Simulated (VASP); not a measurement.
# YRh2 (Fd-3m) in VASP: a series of runs

YRh2 is run at these levels: r2SCAN; tasks: single point.

All numbers are computed with VASP 6.6.1; they aren't measurements. Logs are shortened: lines on timing, memory, paths and dates and some standing lists are left out, and cuts for length are marked.

**1. The cell of the first run**

It takes space group Fd-3m (No. 227, cubic). The conventional cell has a = 7.500 Å, b = 7.500 Å, c = 7.500 Å, α = 90.00°, β = 90.00°, γ = 90.00°. Within 4.1 Å of Y (site symmetry -43m) lie 12 Rh at 3.11 Å and 4 Y at 3.25 Å. Rh (site symmetry -3m) has 6 Rh at 2.65 Å and 6 Y at 3.11 Å within 3.5 Å.

**2. Single point, r2SCAN**

The input, POSCAR:

```
YRh2
1.0
    0.0000000000      3.7501454200      3.7501454200
    3.7501454200      0.0000000000      3.7501454200
    3.7501454200      3.7501454200      0.0000000000
Y Rh
2 4
Direct
    0.0000000000      0.0000000000      0.0000000000
    0.2500000000      0.2500000000      0.2500000000
    0.6250000000      0.6250000000      0.6250000000
    0.1250000000      0.6250000000      0.6250000000
    0.6250000000      0.6250000000      0.1250000000
    0.6250000000      0.1250000000      0.6250000000
```

The input, INCAR.step1:

```
SYSTEM = YRh2
ALGO     = Normal         ! electronic algorithm
EDIFF    = 1E-4           ! SCF threshold, eV
ENCUT    = 520            ! plane-wave cutoff, eV
GGA      = PE             ! functional
ISMEAR   = -1             ! smearing method
LASPH    = .TRUE.         ! aspherical terms in the spheres
LCHARG   = .FALSE.        ! write CHGCAR
LREAL    = .FALSE.        ! projectors in reciprocal space
LWAVE    = .TRUE.         ! write WAVECAR
NBANDS   = 50             ! bands
NELM     = 100            ! most SCF steps
PREC     = Accurate       ! precision mode
SIGMA    = 0.1            ! smearing width, eV
```

The input, INCAR.step2:

```
SYSTEM = YRh2
ALGO     = Normal         ! electronic algorithm
EDIFF    = 1E-6           ! SCF threshold, eV
ENCUT    = 520            ! plane-wave cutoff, eV
ISIF     = 2              ! what is computed and relaxed
ISMEAR   = -1             ! smearing method
ISTART   = 1            
LASPH    = .TRUE.         ! aspherical terms in the spheres
LCHARG   = .FALSE.        ! write CHGCAR
LMIXTAU  = .TRUE.       
LREAL    = .FALSE.        ! projectors in reciprocal space
LWAVE    = .FALSE.        ! write WAVECAR
METAGGA  = R2SCAN         ! meta-GGA
NBANDS   = 50             ! bands
NELM     = 100            ! most SCF steps
PREC     = Accurate       ! precision mode
SIGMA    = 0.1            ! smearing width, eV
```

The input, KPOINTS:

```
k-points
0
G
  8 8 8
  0 0 0
```

Potentials or basis: VASP PAW PBE potentials, release 64 (Y_sv, Rh_pv).

On the command line:

```bash
$ cat potpaw_PBE.64/Y_sv/POTCAR potpaw_PBE.64/Rh_pv/POTCAR > POTCAR
$ cp INCAR.step1 INCAR
$ mpirun -np 1 vasp_std > vasp.out
$ cp INCAR.step2 INCAR
$ mpirun -np 1 vasp_std > vasp.out
```

OUTCAR:

```text
SYSTEM = YRh2
   EDIFF = 1E-6
   ENCUT = 520
   ISIF = 2
   ISMEAR = -1
   ISTART = 1
   LASPH = .TRUE.
   LREAL = .FALSE.
   METAGGA = R2SCAN
   NELM = 100
   PREC = Accurate

 ion  position               nearest neighbor table
   1  0.000  0.000  0.000-   5 3.11   6 3.11   4 3.11   5 3.11   4 3.11   6 3.11   3 3.11   3 3.11
                             3 3.11   4 3.11   5 3.11   6 3.11   2 3.25   2 3.25   2 3.25   2 3.25
   2  0.250  0.250  0.250-   4 3.11   6 3.11   4 3.11   5 3.11   5 3.11   6 3.11   3 3.11   6 3.11
                             3 3.11   3 3.11   4 3.11   5 3.11   1 3.25   1 3.25   1 3.25   1 3.25
   3  0.625  0.625  0.625-   4 2.65   5 2.65   6 2.65   5 2.65   6 2.65   4 2.65   1 3.11   2 3.11
                             1 3.11   2 3.11   1 3.11   2 3.11
   4  0.125  0.625  0.625-   3 2.65   5 2.65   6 2.65   3 2.65   5 2.65   6 2.65   2 3.11   1 3.11
                             2 3.11   1 3.11   1 3.11   2 3.11
   5  0.625  0.625  0.125-   3 2.65   3 2.65   4 2.65   6 2.65   6 2.65   4 2.65   1 3.11   2 3.11
                             1 3.11   2 3.11   1 3.11   2 3.11
   6  0.625  0.125  0.625-   3 2.65   5 2.65   3 2.65   4 2.65   5 2.65   4 2.65   1 3.11   2 3.11
                             1 3.11   2 3.11   1 3.11   2 3.11

  LATTYP: Found a face centered cubic cell.
 ALAT       =     7.5002908400

  Lattice vectors:

 A1 = (   0.0000000000,   3.7501454200,   3.7501454200)
 A2 = (   3.7501454200,   0.0000000000,   3.7501454200)
 A3 = (   3.7501454200,   3.7501454200,   0.0000000000)

Analysis of symmetry for initial positions (statically):
=====================================================================
 Subroutine PRICEL returns:
 Original cell was already a primitive cell.

 Routine SETGRP: Setting up the symmetry group for a
 face centered cubic supercell.

 Subroutine GETGRP returns: Found 48 space group operations
 (whereof 24 operations were pure point group operations)
 out of a pool of 48 trial point group operations.

The static configuration has the point symmetry T_d .
 The point group associated with its full space group is O_h .

Analysis of symmetry for dynamics (positions and initial velocities):
=====================================================================
 Subroutine PRICEL returns:
 Original cell was already a primitive cell.

 Routine SETGRP: Setting up the symmetry group for a
 face centered cubic supercell.

 Subroutine GETGRP returns: Found 48 space group operations
 (whereof 24 operations were pure point group operations)
 out of a pool of 48 trial point group operations.

The dynamic configuration has the point symmetry T_d .
 The point group associated with its full space group is O_h .

 Subroutine INISYM returns: Found 48 space group operations
 (whereof 24 operations are pure point group operations),
 and found     1 'primitive' translations

----------------------------------------------------------------------------------------

                                     Primitive cell

  volume of cell :     105.4810

  direct lattice vectors                    reciprocal lattice vectors
     0.000000000  3.750145420  3.750145420    -0.133328163  0.133328163  0.133328163
     3.750145420  0.000000000  3.750145420     0.133328163 -0.133328163  0.133328163
     3.750145420  3.750145420  0.000000000     0.133328163  0.133328163 -0.133328163

  length of vectors
     5.303506514  5.303506514  5.303506514     0.230931152  0.230931152  0.230931152

  position of ions in fractional coordinates (direct lattice)
     0.000000000  0.000000000  0.000000000
     0.250000000  0.250000000  0.250000000
     0.625000000  0.625000000  0.625000000
     0.125000000  0.625000000  0.625000000
     0.625000000  0.625000000  0.125000000
     0.625000000  0.125000000  0.625000000

  ion indices of the primitive-cell ions
   primitive index   ion index
                 1           1
                 2           2
                 3           3
                 4           4
                 5           5
                 6           6

----------------------------------------------------------------------------------------

 KPOINTS: k-points

Automatic generation of k-mesh.
 Grid dimensions read from file:
 generate k-points for:    8    8    8

 Generating k-lattice:

  Cartesian coordinates                     Fractional coordinates (reciprocal lattice)
    -0.016666020  0.016666020  0.016666020     0.125000000  0.000000000  0.000000000
     0.016666020 -0.016666020  0.016666020     0.000000000  0.125000000  0.000000000
     0.016666020  0.016666020 -0.016666020     0.000000000  0.000000000  0.125000000

  Length of vectors
     0.028866394  0.028866394  0.028866394

  Shift w.r.t. Gamma in fractional coordinates (k-lattice)
     0.000000000  0.000000000  0.000000000

 Subroutine IBZKPT returns following result:
 ===========================================

 Found     29 irreducible k-points:

 Following reciprocal coordinates:
            Coordinates               Weight
  0.000000  0.000000  0.000000      1.000000
  0.125000  0.000000  0.000000      8.000000
  0.250000  0.000000  0.000000      8.000000
  0.375000  0.000000  0.000000      8.000000
  0.500000  0.000000  0.000000      4.000000
  0.125000  0.125000  0.000000      6.000000
[... 16 lines left out ...]
  0.500000  0.250000  0.125000     48.000000
 -0.375000  0.250000  0.125000     24.000000
 [... further k-points ...]
   k-points           NKPTS =     29   k-points in BZ     NKDIM =     29   number of bands    NBANDS=     50
   number of dos      NEDOS =    301   number of ions     NIONS =      6
   total plane-waves  NPLWV =  64000
   dimension x,y,z NGX =    40 NGY =   40 NGZ =   40
   dimension x,y,z NGXF=    80 NGYF=   80 NGZF=   80
   ions per type =               2   4
   NGX,Y,Z   is equivalent  to a cutoff of  12.54, 12.54, 12.54 a.u.
   NGXF,Y,Z  is equivalent  to a cutoff of  25.08, 25.08, 25.08 a.u.
 SYSTEM =  YRh2
   PREC   = accura    normal or accurate (medium, high low for compatibility)
   ISTART =      1    job   : 0-new  1-cont  2-samecut
   ICHARG =      0    charge: 1-file 2-atom 10-const
   ISPIN  =      1    spin polarized calculation?
   LNONCOLLINEAR =      F non collinear calculations
   LSORBIT =      F    spin-orbit coupling
   LASPH  =      T    aspherical Exc in radial PAW
   ENCUT  =  520.0 eV  38.22 Ry    6.18 a.u.   9.86  9.86  9.86*2*pi/ulx,y,z
   NELM   =    100;   NELMIN=  2; NELMDL=  0     # of ELM steps
   EDIFF  = 0.1E-05   stopping-criterion for ELM
   LREAL  =      F    real-space projection
   EDIFFG = 0.1E-04   stopping-criterion for IOM
   NSW    =      0    number of steps for IOM
   IBRION =     -1    ionic relax: 0-MD 1-quasi-New 2-CG
   NFREE  =      0    steps in history (QN), initial steepest desc. (CG)
   ISIF   =      2    stress and relaxation
   ISYM   =      2    0-nonsym 1-usesym 2-fastsym
   POTIM  = 0.5000    time-step for ionic-motion
   TEBEG  =    0.0;   TEEND  =   0.0 temperature during run
   PSTRESS=    0.0 pullay stress
   NELECT =      82.0000    total number of electrons
   NUPDOWN=      -1.0000    fix difference up-down
   EMIN   =  10.00;   EMAX   =-10.00  energy-range for DOS
   EFERMI =   0.00;   METHOD = LEGACY
   ISMEAR =    -1;   SIGMA  =   0.10  broadening in eV -4-tet -1-fermi 0-gaus
   EFERMI_NEDOS =   21; number of points for ismear=-14 and -15
   IALGO  =     38    algorithm
   IMIX   =      4    mixing-type and parameters
     AMIX     =   0.40;   BMIX     =  1.00
     AMIX_MAG =   1.60;   BMIX_MAG =  1.00
  volume/ion in A,a.u.               =      17.58       118.64
  Fermi-wavevector in a.u.,A,eV,Ry     =   1.505294  2.844593 30.829579  2.265910
  Thomas-Fermi vector in A             =   2.616162
   LORBIT       =      0    0 simple, 1 ext, 2 COOP (PROOUT), +10 PAW based schemes
   METAGGA = R2SCAN    functional components
   LHFCALC =     F    Hartree Fock is set to
   AEXX    =    0.0000 exact exchange contribution
   IVDW    =     0    specifies the selected vdW correction
   LEPSILON=     F    determine dielectric tensor
   LRPA    =     F    only Hartree local field effects (RPA)
 non-spin polarized calculation
  energy-cutoff  :      520.00
  volume of cell :      105.48
 maximum number of plane-waves:      2874
   NGX = 19   NGY = 19   NGZ = 19

 number of electron      82.0000004 magnetization

 Free energy of the ion-electron system (eV)
  ---------------------------------------------------
  ext. energy  EPLUGINS =         0.00000000
  ---------------------------------------------------
  free energy    TOTEN  =      -141.90230542 eV

  energy without entropy =     -141.78787387  energy(sigma->0) =     -141.84508964

 E-fermi :   8.1447     XC(G=0): -13.2899

 val. band max:        8.1071210127   @ k =   0.2500   0.2500   0.0000
 cond. band min:       8.1673217539   @ k =   0.1250   0.1250   0.0000
 fundamental gap:      0.0602007412
 Fermi energy:         8.1447041496

 k-point     1 :       0.0000    0.0000    0.0000
  band No.  band energies     occupation
      1     -40.0025      2.00000
      2     -39.5890      2.00000
      3     -39.5890      2.00000
      4     -39.5890      2.00000
      5     -39.4485      2.00000
      6     -39.4485      2.00000
[... 42 lines left out ...]
     49      10.8342      0.00000
     50      10.8342      0.00000

 k-point     2 :       0.1250    0.0000    0.0000
  band No.  band energies     occupation
      1     -39.9844      2.00000
      2     -39.5854      2.00000
      3     -39.5808      2.00000
      4     -39.5808      2.00000
      5     -39.4443      2.00000
      6     -39.4443      2.00000
[... 42 lines left out ...]
     49      10.7457      0.00000
     50      11.6391      0.00000

 k-point     3 :       0.2500    0.0000    0.0000
  band No.  band energies     occupation
      1     -39.9375      2.00000
      2     -39.5719      2.00000
      3     -39.5612      2.00000
      4     -39.5612      2.00000
      5     -39.4285      2.00000
      6     -39.4285      2.00000
[... 1102 lines left out ...]
     49      10.9901      0.00000
     50      12.4688      0.00000

 k-point    24 :      -0.3750    0.2500    0.1250
  band No.  band energies     occupation
      1     -39.8123      2.00000
      2     -39.5944      2.00000
      3     -39.5000      2.00000
      4     -39.4913      2.00000
      5     -39.4274      2.00000
      6     -39.3637      2.00000
[... 42 lines left out ...]
     49      11.4234      0.00000
     50      11.8032      0.00000

 [... further k-points ...]

------------------------ aborting loop because EDIFF is reached ----------------------------------------

  FORCE on cell =-STRESS in cart. coord.  units (eV):
  Direction    XX          YY          ZZ          XY          YZ          ZX
  --------------------------------------------------------------------------------------
  -------------------------------------------------------------------------------------
  Total        0.2974377      0.2974377      0.2974377      0.0000000      0.0000000      0.0000000
  in kB        4.5178555      4.5178555      4.5178555      0.0000000      0.0000000      0.0000000
  external PRESSURE =       4.5178555 kB  Pullay stress =       0.0000000 kB

 VOLUME and BASIS-vectors are now :
 -----------------------------------------------------------------------------
  energy-cutoff  :      520.00
  volume of cell :      105.48
      direct lattice vectors                 reciprocal lattice vectors
     0.000000000  3.750145420  3.750145420    -0.133328163  0.133328163  0.133328163
     3.750145420  0.000000000  3.750145420     0.133328163 -0.133328163  0.133328163
     3.750145420  3.750145420  0.000000000     0.133328163  0.133328163 -0.133328163

 POSITION                                       TOTAL-FORCE (eV/Angst)
 -----------------------------------------------------------------------------------
      0.00000      0.00000      0.00000        -0.000000      0.000000      0.000000
      1.87507      1.87507      1.87507         0.000000     -0.000000     -0.000000
      4.68768      4.68768      4.68768        -0.000000      0.000000     -0.000000
      4.68768      2.81261      2.81261        -0.000000      0.000000     -0.000000
      2.81261      2.81261      4.68768        -0.000000      0.000000     -0.000000
      2.81261      4.68768      2.81261        -0.000000      0.000000     -0.000000
 -----------------------------------------------------------------------------------
    total drift:                                0.000000      0.000000      0.000000

  FREE ENERGIE OF THE ION-ELECTRON SYSTEM (eV)
  ---------------------------------------------------
  free  energy   TOTEN  =      -141.9023054183 eV

  energy  without entropy=     -141.7878738670  energy(sigma->0) =     -141.84508964
```

It took 14 min on 1 thread of Intel Xeon 8259CL, shared host; peak memory 0.35 GiB.

Results:

```
Free energy            : -141.9023 eV
Pressure               : 0.5 GPa
Band gap on the k mesh : zero (bands 41 and 42 overlap by 1.11 eV)
```

Caveat: the PAW data sets were made with another functional, which shifts forces and pressure a little.

**3. Single point, r2SCAN**

This run uses another cell than the first one, of 17.93 Å³/atom.

Edit POSCAR of step 2 so:

```diff
@@ -2,5 +2,5 @@
 1.0
-    0.0000000000      3.7501454200      3.7501454200
-    3.7501454200      0.0000000000      3.7501454200
-    3.7501454200      3.7501454200      0.0000000000
+    0.0000000000      3.7749815500      3.7749815500
+    3.7749815500      0.0000000000      3.7749815500
+    3.7749815500      3.7749815500      0.0000000000
 Y Rh
```

The input, INCAR.step1:

```
SYSTEM = YRh2
PREC = Accurate ; ENCUT = 520
ISMEAR = -1 ; SIGMA = 0.1
LREAL = .False. ; LASPH = .True.
NELM = 100 ; NBANDS = 50
GGA = PE ; ALGO = Normal
EDIFF = 1E-4 ; LWAVE = .True.
LCHARG = .False.
```

The input, INCAR.step2:

```
SYSTEM = YRh2
PREC = Accurate ; ENCUT = 520
EDIFF = 1E-6 ; ISMEAR = -1
SIGMA = 0.1 ; LREAL = .False.
LASPH = .True. ; NELM = 100
ALGO = Normal ; ISIF = 2
LWAVE = .False. ; LCHARG = .False.
METAGGA = R2SCAN ; LMIXTAU = .True.
NBANDS = 50 ; ISTART = 1
```

The input, KPOINTS:

```
regular mesh
0
Gamma
  8 8 8
  0 0 0
```

Potentials or basis: VASP PAW PBE potentials, release 64 (Y_sv, Rh_pv).

On the command line:

```bash
$ cat potpaw_PBE.64/Y_sv/POTCAR potpaw_PBE.64/Rh_pv/POTCAR > POTCAR
$ cp INCAR.step1 INCAR
$ mpirun -np 1 vasp_std > vasp.out
$ cp INCAR.step2 INCAR
$ mpirun -np 1 vasp_std > vasp.out
```

Wall time 14 min (1 thread of Intel Xeon 8259CL, shared host); peak memory 0.35 GiB.

The run converged. Its results:

| Quantity | Value |
| --- | --- |
| Free energy | -141.8876 eV |
| Pressure | -2.7 GPa |
| Band gap on the k mesh | zero (bands 41 and 42 overlap by 1.09 eV) |

Levels at points of the mesh, in eV from the Fermi level:
| k point | band 39 | band 40 | band 41 | band 42 | band 43 | band 44 |
| --- | --- | --- | --- | --- | --- | --- |
| (0.00, 0.00, 0.00) | -0.41 | -0.41 | 0.44 | 0.44 | 0.44 | 1.43 |
| (0.50, 0.00, 0.00) | -0.87 | -0.48 | -0.48 | 1.31 | 1.31 | 1.43 |
| (0.50, 0.50, 0.00) | -0.69 | -0.69 | -0.64 | -0.64 | 0.68 | 0.68 |

Caveat: the PAW data sets were made with another functional, which shifts forces and pressure a little.

**4. Single point, r2SCAN**

This run uses another cell than the first one, of 18.28 Å³/atom.

Edit POSCAR of step 3 so:

```diff
@@ -2,5 +2,5 @@
 1.0
-    0.0000000000      3.7749815500      3.7749815500
-    3.7749815500      0.0000000000      3.7749815500
-    3.7749815500      3.7749815500      0.0000000000
+    0.0000000000      3.7994951000      3.7994951000
+    3.7994951000      0.0000000000      3.7994951000
+    3.7994951000      3.7994951000      0.0000000000
 Y Rh
```

The input, INCAR.step1:

```
PREC = Accurate
ENCUT = 520
ISMEAR = -1
SIGMA = 0.1
LREAL = F
LASPH = T
NELM = 80
NBANDS = 50
GGA = PE
ALGO = Normal
EDIFF = 1E-4
LWAVE = T
LCHARG = F
```

The input, INCAR.step2:

```
PREC = Accurate
ENCUT = 520
EDIFF = 1E-6
ISMEAR = -1
SIGMA = 0.1
LREAL = F
LASPH = T
NELM = 80
ALGO = Normal
ISIF = 2
LWAVE = F
LCHARG = F
METAGGA = R2SCAN
LMIXTAU = T
NBANDS = 50
ISTART = 1
```

The input, KPOINTS:

```
regular mesh
0
Gamma
  8 8 8
```

On the command line:

```bash
$ cat potpaw_PBE.64/Y_sv/POTCAR potpaw_PBE.64/Rh_pv/POTCAR > POTCAR
$ cp INCAR.step1 INCAR
$ mpirun -np 1 vasp_std > vasp.out
$ cp INCAR.step2 INCAR
$ mpirun -np 1 vasp_std > vasp.out
```

Run time: 14 min. Hardware: 1 thread of Intel Xeon 8259CL, shared host; peak memory 0.36 GiB.

Results (log left out):

```
Free energy            : -141.8333 eV
Pressure               : -5.6 GPa
Band gap on the k mesh : zero (bands 41 and 42 overlap by 1.07 eV)
```

Levels at points of the mesh, in eV from the Fermi level:
```
           k point  band 37  band 38  band 39  band 40  band 41  band 42  band 43  band 44  band 45  band 46
(0.00, 0.00, 0.00)    -0.75    -0.75    -0.37    -0.37     0.44     0.44     0.44     1.38     1.38     1.38
(0.50, 0.00, 0.00)    -0.89    -0.85    -0.85    -0.47    -0.47     1.31     1.31     1.38     1.75     1.84
(0.50, 0.50, 0.00)    -1.96    -1.96    -0.68    -0.68    -0.63    -0.63     0.66     0.66     2.38     2.38
```

Caveat: the cell stands under tension; the PAW data sets were made with another functional, which shifts forces and pressure a little.

**5. Summary**

```tsv
cell	gap on the mesh (eV)	pressure (GPa)
a = 5.304 Å, angles 60.0°, 6 atoms	none	0.5
a = 5.339 Å, angles 60.0°, 6 atoms	none	-2.7
a = 5.373 Å, angles 60.0°, 6 atoms	none	-5.6
```

Alike in all rows: task single point; level r2SCAN; potentials or basis VASP PAW PBE potentials, release 64 (Y_sv, Rh_pv); no spin polarisation; k mesh 8 × 8 × 8; cutoff (eV) 520; smearing fermi-dirac 0.1 eV.

Caveats: the PAW data sets were made with another functional, which shifts forces and pressure a little; the cell stands under tension (at least some runs).

Absolute energies hang on the potentials; compare differences alone.

The gap in the log of VASP goes by the Fermi energy; the results here count the filled bands.